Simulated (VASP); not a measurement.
**TiRh: equation of state with PBEsol**

TiRh:

```xyz
2
Lattice="3.0723 0.0000 0.0000 0.0000 3.0723 0.0000 0.0000 0.0000 3.0723" Properties=species:S:1:pos:R:3 pbc="T T T"
Rh    0.0000    0.0000    0.0000
Ti    1.5361    1.5361    1.5361
```

The cell comes from a database or a generator and needn't be the stable form of this composition.

* Program: VASP 6.6.1
* Task: equation of state
* Functional: PBEsol
* Potentials or basis: VASP PAW PBE potentials, release 64 (Rh_pv, Ti_sv)
* Cutoff: 520 eV
* k mesh: 8 × 8 × 8
* Occupations: fermi-dirac, width 0.05 eV
* Spin: no spin polarisation

```json
{
 "Equilibrium volume": "14.50 Å³/atom",
 "Bulk modulus": "208 GPa",
 "Pressure derivative of the bulk modulus": "4.5 (rough: it moves with the points fitted)"
}
```

Energy against volume, from the lowest point:
| volume (Å³/atom) | energy (meV/atom) |
| --- | --- |
| 13.919 | 16.08 |
| 14.209 | 3.84 |
| 14.499 | 0.00 |
| 14.789 | 3.69 |
| 15.079 | 14.14 |

All runs of the series together: 81 s on 1 thread of Intel(R) Xeon(R) Platinum 8259CL CPU @ 2.50GHz (Skylake/Cascade Lake) (shared host).

Caveat: the PAW data sets were made with another functional, which shifts forces and pressure a little.
